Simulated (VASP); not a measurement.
# TiBe2 (Fd-3m) in VASP: single point with PBEsol

Aim: the single point of TiBe2 with PBEsol.

Everything below comes from runs of VASP 6.6.1. Logs are shortened: lines on timing, memory, paths and dates and some standing lists are left out, and cuts for length are marked.

**1. The cell of the first run**

It takes space group Fd-3m (No. 227, cubic). The conventional cell has a = 6.438 Å, b = 6.438 Å, c = 6.438 Å, α = 90.00°, β = 90.00°, γ = 90.00°. Ti (site symmetry -43m) has 12 Be at 2.67 Å and 4 Ti at 2.79 Å within 3.5 Å. Within 3.0 Å of Be (site symmetry -3m) lie 6 Be at 2.28 Å and 6 Ti at 2.67 Å.

**2. Single point, PBEsol**

File INCAR:

```
PREC     = Accurate       # precision mode
ENCUT    = 520            # plane-wave cutoff, eV
EDIFF    = 1E-7           # SCF threshold, eV
ISMEAR   = -1             # smearing method
SIGMA    = 0.1            # smearing width, eV
LREAL    = F              # projectors in reciprocal space
LASPH    = T              # aspherical terms in the spheres
NELM     = 60             # most SCF steps
ALGO     = Normal         # electronic algorithm
ISIF     = 2              # what is computed and relaxed
LWAVE    = F              # write WAVECAR
LCHARG   = T              # write CHGCAR
GGA      = PS             # functional
LELF     = T              # ELF
LVHAR    = T            
NBANDS   = 25             # bands
```

File KPOINTS:

```
regular mesh
0
Gamma
  7 7 7
```

File POSCAR:

```
TiBe2
1.0
    0.0000000000      3.2188600000      3.2188600000
    3.2188600000      0.0000000000      3.2188600000
    3.2188600000      3.2188600000      0.0000000000
Ti Be
2 4
Direct
    0.2500000000      0.2500000000      0.2500000000
    0.0000000000      0.0000000000      0.0000000000
    0.6250000000      0.1250000000      0.6250000000
    0.6250000000      0.6250000000      0.1250000000
    0.1250000000      0.6250000000      0.6250000000
    0.6250000000      0.6250000000      0.6250000000
```

Potentials or basis: VASP PAW PBE potentials, release 64 (Ti_sv, Be).

Run with:

```
$ cat potpaw_PBE.64/Ti_sv/POTCAR potpaw_PBE.64/Be/POTCAR > POTCAR
$ mpirun -np 1 vasp_std > vasp.out
```

OUTCAR:

```text
PREC = Accurate
   ENCUT = 520
   EDIFF = 1E-7
   ISMEAR = -1
   LREAL = F
   LASPH = T
   NELM = 60
   ISIF = 2
   GGA = PS

 ion  position               nearest neighbor table
   1  0.250  0.250  0.250-   2 2.79   2 2.79   2 2.79   2 2.79
   2  0.000  0.000  0.000-   1 2.79   1 2.79   1 2.79   1 2.79
   3  0.625  0.125  0.625-   6 2.28   4 2.28   4 2.28   5 2.28   6 2.28   5 2.28
   4  0.625  0.625  0.125-   6 2.28   3 2.28   5 2.28   6 2.28   3 2.28   5 2.28
   5  0.125  0.625  0.625-   6 2.28   4 2.28   3 2.28   3 2.28   4 2.28   6 2.28
   6  0.625  0.625  0.625-   3 2.28   4 2.28   5 2.28   4 2.28   3 2.28   5 2.28

  LATTYP: Found a face centered cubic cell.
 ALAT       =     6.4377200000

  Lattice vectors:

 A1 = (   0.0000000000,   3.2188600000,   3.2188600000)
 A2 = (   3.2188600000,   0.0000000000,   3.2188600000)
 A3 = (   3.2188600000,   3.2188600000,   0.0000000000)

Analysis of symmetry for initial positions (statically):
=====================================================================
 Subroutine PRICEL returns:
 Original cell was already a primitive cell.

 Routine SETGRP: Setting up the symmetry group for a
 face centered cubic supercell.

 Subroutine GETGRP returns: Found 48 space group operations
 (whereof 24 operations were pure point group operations)
 out of a pool of 48 trial point group operations.

The static configuration has the point symmetry T_d .
 The point group associated with its full space group is O_h .

Analysis of symmetry for dynamics (positions and initial velocities):
=====================================================================
 Subroutine PRICEL returns:
 Original cell was already a primitive cell.

 Routine SETGRP: Setting up the symmetry group for a
 face centered cubic supercell.

 Subroutine GETGRP returns: Found 48 space group operations
 (whereof 24 operations were pure point group operations)
 out of a pool of 48 trial point group operations.

The dynamic configuration has the point symmetry T_d .
 The point group associated with its full space group is O_h .

 Subroutine INISYM returns: Found 48 space group operations
 (whereof 24 operations are pure point group operations),
 and found     1 'primitive' translations

----------------------------------------------------------------------------------------

                                     Primitive cell

  volume of cell :      66.7016

  direct lattice vectors                    reciprocal lattice vectors
     0.000000000  3.218860000  3.218860000    -0.155334497  0.155334497  0.155334497
     3.218860000  0.000000000  3.218860000     0.155334497 -0.155334497  0.155334497
     3.218860000  3.218860000  0.000000000     0.155334497  0.155334497 -0.155334497

  length of vectors
     4.552155467  4.552155467  4.552155467     0.269047242  0.269047242  0.269047242

  position of ions in fractional coordinates (direct lattice)
     0.250000000  0.250000000  0.250000000
     0.000000000  0.000000000  0.000000000
     0.625000000  0.125000000  0.625000000
     0.625000000  0.625000000  0.125000000
     0.125000000  0.625000000  0.625000000
     0.625000000  0.625000000  0.625000000

  ion indices of the primitive-cell ions
   primitive index   ion index
                 1           1
                 2           2
                 3           3
                 4           4
                 5           5
                 6           6

----------------------------------------------------------------------------------------

 KPOINTS: regular mesh

Automatic generation of k-mesh.
 Grid dimensions read from file:
 generate k-points for:    7    7    7

 Generating k-lattice:

  Cartesian coordinates                     Fractional coordinates (reciprocal lattice)
    -0.022190642  0.022190642  0.022190642     0.142857143  0.000000000  0.000000000
     0.022190642 -0.022190642  0.022190642     0.000000000  0.142857143  0.000000000
     0.022190642  0.022190642 -0.022190642     0.000000000  0.000000000  0.142857143

  Length of vectors
     0.038435320  0.038435320  0.038435320

  Shift w.r.t. Gamma in fractional coordinates (k-lattice)
     0.000000000  0.000000000  0.000000000

 Subroutine IBZKPT returns following result:
 ===========================================

 Found     20 irreducible k-points:

 Following reciprocal coordinates:
            Coordinates               Weight
  0.000000  0.000000  0.000000      1.000000
  0.142857  0.000000  0.000000      8.000000
  0.285714  0.000000  0.000000      8.000000
  0.428571  0.000000  0.000000      8.000000
  0.142857  0.142857  0.000000      6.000000
  0.285714  0.142857  0.000000     24.000000
[... 12 lines left out ...]
 -0.428571  0.428571  0.142857     24.000000
 -0.285714  0.428571  0.142857     24.000000
   k-points           NKPTS =     20   k-points in BZ     NKDIM =     20   number of bands    NBANDS=     25
   number of dos      NEDOS =    301   number of ions     NIONS =      6
   total plane-waves  NPLWV =  46656
   dimension x,y,z NGX =    36 NGY =   36 NGZ =   36
   dimension x,y,z NGXF=    72 NGYF=   72 NGZF=   72
   ions per type =               2   4
   NGX,Y,Z   is equivalent  to a cutoff of  13.15, 13.15, 13.15 a.u.
   NGXF,Y,Z  is equivalent  to a cutoff of  26.29, 26.29, 26.29 a.u.
 SYSTEM =  unknown system
   PREC   = accura    normal or accurate (medium, high low for compatibility)
   ISTART =      0    job   : 0-new  1-cont  2-samecut
   ICHARG =      2    charge: 1-file 2-atom 10-const
   ISPIN  =      1    spin polarized calculation?
   LNONCOLLINEAR =      F non collinear calculations
   LSORBIT =      F    spin-orbit coupling
   LASPH  =      T    aspherical Exc in radial PAW
   ENCUT  =  520.0 eV  38.22 Ry    6.18 a.u.   8.46  8.46  8.46*2*pi/ulx,y,z
   NELM   =     60;   NELMIN=  2; NELMDL= -5     # of ELM steps
   EDIFF  = 0.1E-06   stopping-criterion for ELM
   LREAL  =      F    real-space projection
   EDIFFG = 0.1E-05   stopping-criterion for IOM
   NSW    =      0    number of steps for IOM
   IBRION =     -1    ionic relax: 0-MD 1-quasi-New 2-CG
   NFREE  =      0    steps in history (QN), initial steepest desc. (CG)
   ISIF   =      2    stress and relaxation
   ISYM   =      2    0-nonsym 1-usesym 2-fastsym
   POTIM  = 0.5000    time-step for ionic-motion
   TEBEG  =    0.0;   TEEND  =   0.0 temperature during run
   PSTRESS=    0.0 pullay stress
   NELECT =      32.0000    total number of electrons
   NUPDOWN=      -1.0000    fix difference up-down
   EMIN   =  10.00;   EMAX   =-10.00  energy-range for DOS
   EFERMI =   0.00;   METHOD = LEGACY
   ISMEAR =    -1;   SIGMA  =   0.10  broadening in eV -4-tet -1-fermi 0-gaus
   EFERMI_NEDOS =   21; number of points for ismear=-14 and -15
   IALGO  =     38    algorithm
   IMIX   =      4    mixing-type and parameters
     AMIX     =   0.40;   BMIX     =  1.00
     AMIX_MAG =   1.60;   BMIX_MAG =  1.00
  volume/ion in A,a.u.               =      11.12        75.02
  Fermi-wavevector in a.u.,A,eV,Ry     =   1.281581  2.421837 22.346888  1.642450
  Thomas-Fermi vector in A             =   2.413943
   LORBIT       =      0    0 simple, 1 ext, 2 COOP (PROOUT), +10 PAW based schemes
   GGA     = PS    functional components
   LHFCALC =     F    Hartree Fock is set to
   AEXX    =    0.0000 exact exchange contribution
   IVDW    =     0    specifies the selected vdW correction
   LEPSILON=     F    determine dielectric tensor
   LRPA    =     F    only Hartree local field effects (RPA)
 non-spin polarized calculation
  energy-cutoff  :      520.00
  volume of cell :       66.70
 maximum number of plane-waves:      1823
 NGX is ok and might be reduce to    36
   NGX = 17   NGY = 17   NGZ = 17

 number of electron      32.0000007 magnetization

 Free energy of the ion-electron system (eV)
  ---------------------------------------------------
  ext. energy  EPLUGINS =         0.00000000
  ---------------------------------------------------
  free energy    TOTEN  =       -33.79297788 eV

  energy without entropy =      -33.56137203  energy(sigma->0) =      -33.67717495

 E-fermi :   6.8146     XC(G=0): -11.1507

 val. band max:        6.8045944102   @ k =   0.2857   0.2857   0.0000
 cond. band min:       6.8281528278   @ k =  -0.4286   0.1429   0.0000
 fundamental gap:      0.0235584176
 Fermi energy:         6.8146035055

 k-point     1 :       0.0000    0.0000    0.0000
  band No.  band energies     occupation
      1     -49.3622      2.00000
      2     -49.2274      2.00000
      3     -25.8001      2.00000
      4     -25.8001      2.00000
      5     -25.8001      2.00000
      6     -25.5368      2.00000
[... 17 lines left out ...]
     24      12.0333      0.00000
     25      12.5916      0.00000

 k-point     2 :       0.1429    0.0000    0.0000
  band No.  band energies     occupation
      1     -49.3573      2.00000
      2     -49.2324      2.00000
      3     -25.8069      2.00000
      4     -25.8069      2.00000
      5     -25.8007      2.00000
      6     -25.5377      2.00000
[... 17 lines left out ...]
     24      12.3337      0.00000
     25      12.7222      0.00000

 k-point     3 :       0.2857    0.0000    0.0000
  band No.  band energies     occupation
      1     -49.3445      2.00000
      2     -49.2453      2.00000
      3     -25.8211      2.00000
      4     -25.8211      2.00000
      5     -25.8021      2.00000
      6     -25.5399      2.00000
[... 440 lines left out ...]
 k-point    19 :      -0.4286    0.4286    0.1429
  band No.  band energies     occupation
      1     -49.3085      2.00000
      2     -49.2814      2.00000
      3     -25.8665      2.00000
      4     -25.8612      2.00000
      5     -25.7034      2.00000
      6     -25.6408      2.00000
[... 17 lines left out ...]
     24      10.9319      0.00000
     25      13.4823      0.00000

 k-point    20 :      -0.2857    0.4286    0.1429
  band No.  band energies     occupation
      1     -49.3043      2.00000
      2     -49.2856      2.00000
      3     -25.8708      2.00000
      4     -25.8591      2.00000
      5     -25.7006      2.00000
      6     -25.6425      2.00000
[... 17 lines left out ...]
     24      11.0210      0.00000
     25      13.3108      0.00000

------------------------ aborting loop because EDIFF is reached ----------------------------------------

  FORCE on cell =-STRESS in cart. coord.  units (eV):
  Direction    XX          YY          ZZ          XY          YZ          ZX
  --------------------------------------------------------------------------------------
  -------------------------------------------------------------------------------------
  Total       -1.4711805     -1.4711805     -1.4711805      0.0000000      0.0000000     -0.0000000
  in kB      -35.3378629    -35.3378629    -35.3378629      0.0000000      0.0000000     -0.0000000
  external PRESSURE =     -35.3378629 kB  Pullay stress =       0.0000000 kB

 VOLUME and BASIS-vectors are now :
 -----------------------------------------------------------------------------
  energy-cutoff  :      520.00
  volume of cell :       66.70
      direct lattice vectors                 reciprocal lattice vectors
     0.000000000  3.218860000  3.218860000    -0.155334497  0.155334497  0.155334497
     3.218860000  0.000000000  3.218860000     0.155334497 -0.155334497  0.155334497
     3.218860000  3.218860000  0.000000000     0.155334497  0.155334497 -0.155334497

 POSITION                                       TOTAL-FORCE (eV/Angst)
 -----------------------------------------------------------------------------------
      1.60943      1.60943      1.60943        -0.000000     -0.000000      0.000000
      0.00000      0.00000      0.00000         0.000000     -0.000000     -0.000000
      2.41414      4.02358      2.41414         0.000000      0.000000      0.000000
      2.41414      2.41414      4.02358         0.000000      0.000000      0.000000
      4.02358      2.41414      2.41414         0.000000      0.000000      0.000000
      4.02358      4.02358      4.02358         0.000000      0.000000      0.000000
 -----------------------------------------------------------------------------------
    total drift:                                0.000000     -0.000000      0.000000

  FREE ENERGIE OF THE ION-ELECTRON SYSTEM (eV)
  ---------------------------------------------------
  free  energy   TOTEN  =       -33.7929778805 eV

  energy  without entropy=      -33.5613720288  energy(sigma->0) =      -33.67717495
```

Wall time 62 s (1 thread of Intel Xeon Platinum 8375C at 2.90GHz (Ice Lake), shared host); peak memory 0.21 GiB.

What came out:

```
Free energy            : -33.7930 eV
Pressure               : -3.5 GPa
Band gap on the k mesh : zero (bands 16 and 17 overlap by 0.92 eV)
```

Levels at points of the mesh, in eV from the Fermi level:
| k point | band 14 | band 15 | band 16 | band 17 | band 18 | band 19 | band 20 | band 21 |
| --- | --- | --- | --- | --- | --- | --- | --- | --- |
| (0.00, 0.00, 0.00) | -1.76 | -1.76 | -0.59 | -0.59 | -0.59 | 2.99 | 2.99 | 5.19 |

Caveat: the cell stands under tension; the PAW data sets were made with another functional, which shifts forces and pressure a little.

The gap in the log of VASP goes by the Fermi energy; the results here count the filled bands.